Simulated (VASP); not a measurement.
# CsRb (Cmmm) in VASP: further runs, part 2 of 2

VASP 6.6.1. The steps go on from the part before.

### 3 Single point, PBEsol

This run uses another cell than the first one, of 46.74 Å³/atom, 1.860 times its volume.

Contents of INCAR:

```
PREC     = Accurate       # precision mode
ENCUT    = 520            # plane-wave cutoff, eV
EDIFF    = 1E-7           # SCF threshold, eV
ISMEAR   = 0              # smearing method
SIGMA    = 0.1            # smearing width, eV
LREAL    = F              # projectors in reciprocal space
LASPH    = T              # aspherical terms in the spheres
NELM     = 60             # most SCF steps
ALGO     = Fast           # electronic algorithm
ISIF     = 2              # what is computed and relaxed
LWAVE    = F              # write WAVECAR
LCHARG   = T              # write CHGCAR
GGA      = PS             # functional
LELF     = T              # ELF
LVHAR    = T            
NBANDS   = 16             # bands
```

Contents of KPOINTS:

```
Automatic mesh
0
Gamma
  10 10 6
```

Contents of POSCAR:

```
CsRb
1.0
    2.7460072606     -2.7504787983      0.0000000000
    2.7460072606      2.7504787983      0.0000000000
    0.0000000000      0.0000000000      6.1878502995
Cs Rb
1 1
Direct
    0.0000000000      0.0000000000      0.0000000000
    0.5000000000      0.5000000000      0.5000000000
```

Potentials or basis: VASP PAW PBE potentials, release 64 (Cs_sv, Rb_sv).

Run with:

```
> cat potpaw_PBE.64/Cs_sv/POTCAR potpaw_PBE.64/Rb_sv/POTCAR > POTCAR
> mpirun -np 1 vasp_std > vasp.out
```

OUTCAR:

```text
PREC = Accurate
   ENCUT = 520
   EDIFF = 1E-7
   ISMEAR = 0
   LREAL = F
   LASPH = T
   NELM = 60
   ISIF = 2
   GGA = PS

 ion  position               nearest neighbor table
   1  0.000  0.000  0.000-   2 4.14   2 4.14   2 4.14   2 4.14   2 4.14   2 4.14   2 4.14   2 4.14

   2  0.500  0.500  0.500-   1 4.14   1 4.14   1 4.14   1 4.14   1 4.14   1 4.14   1 4.14   1 4.14

  LATTYP: Found a base centered orthorhombic cell.
 ALAT       =     5.4920145212
 B/A-ratio  =     1.0016283780
 C/A-ratio  =     1.1266995518

  Lattice vectors:

 A1 = (   2.7460072606,  -2.7504787983,   0.0000000000)
 A2 = (   2.7460072606,   2.7504787983,   0.0000000000)
 A3 = (   0.0000000000,   0.0000000000,   6.1878502995)

Analysis of symmetry for initial positions (statically):
=====================================================================
 Subroutine PRICEL returns:
 Original cell was already a primitive cell.

 Routine SETGRP: Setting up the symmetry group for a
 base centered orthorhombic supercell.

 Subroutine GETGRP returns: Found  8 space group operations
 (whereof  8 operations were pure point group operations)
 out of a pool of  8 trial point group operations.

The static configuration has the point symmetry D_2h.

Analysis of symmetry for dynamics (positions and initial velocities):
=====================================================================
 Subroutine PRICEL returns:
 Original cell was already a primitive cell.

 Routine SETGRP: Setting up the symmetry group for a
 base centered orthorhombic supercell.

 Subroutine GETGRP returns: Found  8 space group operations
 (whereof  8 operations were pure point group operations)
 out of a pool of  8 trial point group operations.

The dynamic configuration has the point symmetry D_2h.

 Subroutine INISYM returns: Found  8 space group operations
 (whereof  8 operations are pure point group operations),
 and found     1 'primitive' translations

[... 108 lines left out ...]
   EFERMI =   0.00;   METHOD = LEGACY
   ISMEAR =     0;   SIGMA  =   0.10  broadening in eV -4-tet -1-fermi 0-gaus
   EFERMI_NEDOS =   21; number of points for ismear=-14 and -15
   IALGO  =     68    algorithm
   IMIX   =      4    mixing-type and parameters
     AMIX     =   0.40;   BMIX     =  1.00
     AMIX_MAG =   1.60;   BMIX_MAG =  1.00
  volume/ion in A,a.u.               =      46.74       315.39
  Fermi-wavevector in a.u.,A,eV,Ry     =   0.945379  1.786506 12.160079  0.893741
  Thomas-Fermi vector in A             =   2.073274
   LORBIT       =      0    0 simple, 1 ext, 2 COOP (PROOUT), +10 PAW based schemes
   GGA     = PS    functional components
   LHFCALC =     F    Hartree Fock is set to
   AEXX    =    0.0000 exact exchange contribution
   IVDW    =     0    specifies the selected vdW correction
   LEPSILON=     F    determine dielectric tensor
   LRPA    =     F    only Hartree local field effects (RPA)
 non-spin polarized calculation
 RMM-DIIS sequential band-by-band and
 Gauss-broadening in eV      SIGMA  =   0.10
  energy-cutoff  :      520.00
  volume of cell :       93.47
 maximum number of plane-waves:      2548
 NGX is ok and might be reduce to    30
   NGX = 15   NGY = 15   NGZ = 23

 number of electron      18.0000000 magnetization

 Free energy of the ion-electron system (eV)
  ---------------------------------------------------
  ext. energy  EPLUGINS =         0.00000000
  ---------------------------------------------------
  free energy    TOTEN  =        -0.98678862 eV

  energy without entropy =       -0.97802983  energy(sigma->0) =       -0.98240923

 E-fermi :   2.8683     XC(G=0):  -7.9941

 val. band max:        2.8634451925   @ k =   0.4000   0.4000   0.0000
 cond. band min:       2.8713629976   @ k =   0.5000   0.0000   0.1667
 fundamental gap:      0.0079178051
 Fermi energy:         2.8682965272

 k-point     1 :       0.0000    0.0000    0.0000
  band No.  band energies     occupation
      1     -25.8970      2.00000
      2     -20.9193      2.00000
      3     -10.2054      2.00000
      4      -9.7871      2.00000
      5      -9.7862      2.00000
      6      -7.7191      2.00000
[... 433 lines left out ...]
      3     -10.2593      2.00000
      4     -10.1105      2.00000
      5      -9.9998      2.00000
      6      -8.1742      2.00000
[... 8 lines left out ...]
     15       8.0573      0.00000
     16       8.1425      0.00000

 [... further k-points ...]
[... 5 lines left out ...]
  --------------------------------------------------------------------------------------
  -------------------------------------------------------------------------------------
  Total        2.9451306      2.9401980      2.9363663     -0.0000000      0.0000000      0.0000000
  in kB       50.4818612     50.3973138     50.3316352     -0.0000000      0.0000000      0.0000000
  external PRESSURE =      50.4036034 kB  Pullay stress =       0.0000000 kB

 VOLUME and BASIS-vectors are now :
 -----------------------------------------------------------------------------
  energy-cutoff  :      520.00
  volume of cell :       93.47
      direct lattice vectors                 reciprocal lattice vectors
     2.746007261 -2.750478798  0.000000000     0.182082548 -0.181786531  0.000000000
     2.746007261  2.750478798  0.000000000     0.182082548  0.181786531  0.000000000
     0.000000000  0.000000000  6.187850299     0.000000000  0.000000000  0.161607012

 POSITION                                       TOTAL-FORCE (eV/Angst)
 -----------------------------------------------------------------------------------
      0.00000      0.00000      0.00000         0.000000     -0.000000      0.000000
      2.74601      0.00000      3.09393        -0.000000      0.000000      0.000000
 -----------------------------------------------------------------------------------
    total drift:                               -0.000000     -0.000000     -0.000000

  FREE ENERGIE OF THE ION-ELECTRON SYSTEM (eV)
  ---------------------------------------------------
  free  energy   TOTEN  =        -0.9867886227 eV

  energy  without entropy=       -0.9780298348  energy(sigma->0) =       -0.98240923
```

OSZICAR:

```text
N       E                     dE             d eps       ncg     rms          rms(c)
DAV:   1     0.100502277770E+03    0.10050E+03   -0.77198E+03  3968   0.954E+02
DAV:   2     0.695832460149E+01   -0.93544E+02   -0.89606E+02  5832   0.177E+02
DAV:   3    -0.737132407080E+00   -0.76955E+01   -0.76346E+01  5224   0.484E+01
DAV:   4    -0.102894447357E+01   -0.29181E+00   -0.29157E+00  5688   0.683E+00
DAV:   5    -0.103312900329E+01   -0.41845E-02   -0.41843E-02  5304   0.747E-01    0.234E+00
RMM:   6    -0.996034072774E+00    0.37095E-01   -0.33786E-02  4125   0.903E-01    0.155E+00
RMM:   7    -0.987139862443E+00    0.88942E-02   -0.64131E-02  4477   0.124E+00    0.379E-01
RMM:   8    -0.986683121130E+00    0.45674E-03   -0.51719E-03  4349   0.422E-01    0.506E-02
RMM:   9    -0.986771446582E+00   -0.88325E-04   -0.14020E-03  5997   0.147E-01    0.512E-02
RMM:  10    -0.986782212203E+00   -0.10766E-04   -0.23607E-04  6335   0.657E-02    0.347E-02
RMM:  11    -0.986785534746E+00   -0.33225E-05   -0.85491E-05  6125   0.482E-02    0.950E-03
RMM:  12    -0.986787147400E+00   -0.16127E-05   -0.21026E-05  6640   0.196E-02    0.308E-03
RMM:  13    -0.986787959714E+00   -0.81231E-06   -0.80636E-06  6536   0.113E-02    0.295E-03
RMM:  14    -0.986788298967E+00   -0.33925E-06   -0.29697E-06  5812   0.712E-03    0.163E-03
RMM:  15    -0.986788631198E+00   -0.33223E-06   -0.12999E-06  5130   0.467E-03    0.865E-04
RMM:  16    -0.986788622684E+00    0.85136E-08   -0.58552E-07  4525   0.301E-03
   1 F= -.98678862E+00 E0= -.98240923E+00  d E =-.875879E-02
```

It took 4.8 min on 1 thread of Oxide Virtual Turin-like, shared host; peak memory 0.29 GiB.

Results:

```
Free energy            : -0.9868 eV
Pressure               : 5.0 GPa
Band gap on the k mesh : zero (band 9 reaches 3.29 eV, above the bottom of band 10 at 1.97 eV)
```

Levels at points of the mesh, in eV from the Fermi level:
| k point | band 6 | band 7 | band 8 | band 9 | band 10 | band 11 | band 12 | band 13 |
| --- | --- | --- | --- | --- | --- | --- | --- | --- |
| (0.00, 0.00, 0.00) | -10.59 | -9.97 | -9.97 | -2.51 | -0.47 | 0.75 | 3.15 | 3.18 |
| (0.50, 0.00, 0.00) | -11.33 | -10.55 | -9.84 | 0.35 | 0.71 | 0.91 | 1.62 | 2.24 |
| (0.50, 0.50, 0.00) | -11.05 | -11.05 | -10.35 | -0.88 | -0.15 | 0.49 | 0.49 | 4.13 |
| (0.00, 0.00, 0.50) | -10.79 | -9.98 | -9.98 | -1.03 | -0.90 | 1.15 | 2.08 | 2.20 |
| (0.50, 0.00, 0.50) | -11.20 | -10.47 | -9.84 | -0.72 | 0.06 | 2.12 | 2.32 | 2.82 |
| (0.50, 0.50, 0.50) | -11.09 | -11.09 | -10.38 | -0.31 | 0.84 | 1.37 | 1.38 | 2.63 |

Caveat: the PAW data sets were made with another functional, which shifts forces and pressure a little; spin-orbit coupling is left out, which moves the levels of the heavy elements.
